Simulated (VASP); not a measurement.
Wanted: the native input for a VASP 6.6.1 run.

```yaml
Task: single point
Functional: PBE
Potentials_or_basis: VASP PAW PBE potentials, release 64 (Dy, N)
Cutoff: 520 eV
k_mesh: 9 × 9 × 9
Occupations: gaussian, width 0.028 eV
Spin: collinear spin, ferromagnetic start
Starting_moments: "[5.0, 0.0] μB"
Further_INCAR_settings: ALGO = Normal; EDIFF = 1e-06; NBANDS = 24
```

The structure of DyN lies in POSCAR:

```
DyN
1.0
    0.0000000000      2.4525000000      2.4525000000
    2.4525000000      0.0000000000      2.4525000000
    2.4525000000      2.4525000000      0.0000000000
Dy N
1 1
Direct
    0.0000000000      0.0000000000      0.0000000000
    0.5000000000      0.5000000000      0.5000000000
```

One way to write it, as run:

INCAR

```
PREC = Accurate
ENCUT = 520
EDIFF = 1E-6
ISMEAR = 0
SIGMA = 0.028000000000000004
LREAL = F
LASPH = T
NELM = 150
ALGO = Normal
ISIF = 2
LWAVE = F
LCHARG = F
ISPIN = 2
MAGMOM = 5 0
LORBIT = 11
LMAXMIX = 6
GGA = PE
NBANDS = 24
```

KPOINTS

```
Automatic mesh
0
Gamma
  9 9 9
```

Potentials or basis: VASP PAW PBE potentials, release 64 (Dy, N).

Launch:

```sh
$ cat potpaw_PBE.64/Dy/POTCAR potpaw_PBE.64/N/POTCAR > POTCAR
$ mpirun -np 1 vasp_std > vasp.out
```

It gave:

```yaml
Pressure: -1.3 GPa
Band_gap_on_the_k_mesh: none (metal or under the smearing width)
Net_moment: 5.02 μB per cell
Site_moments: Dy +4.84; N +0.04 μB
Valence_electrons_inside_the_program's_atomic_spheres: Dy 17.75; N 3.64
```

Caveat: the magnetic or orbital state may not be the lowest; spin-orbit coupling is left out, which moves the levels of the heavy elements; without U or exact exchange the f levels are misplaced, which can shift volumes.

Run time: 3.8 min on 1 thread of Intel(R) Xeon(R) Platinum 8259CL CPU @ 2.50GHz (Skylake/Cascade Lake), with other jobs on the host, peak memory 0.22 GiB.
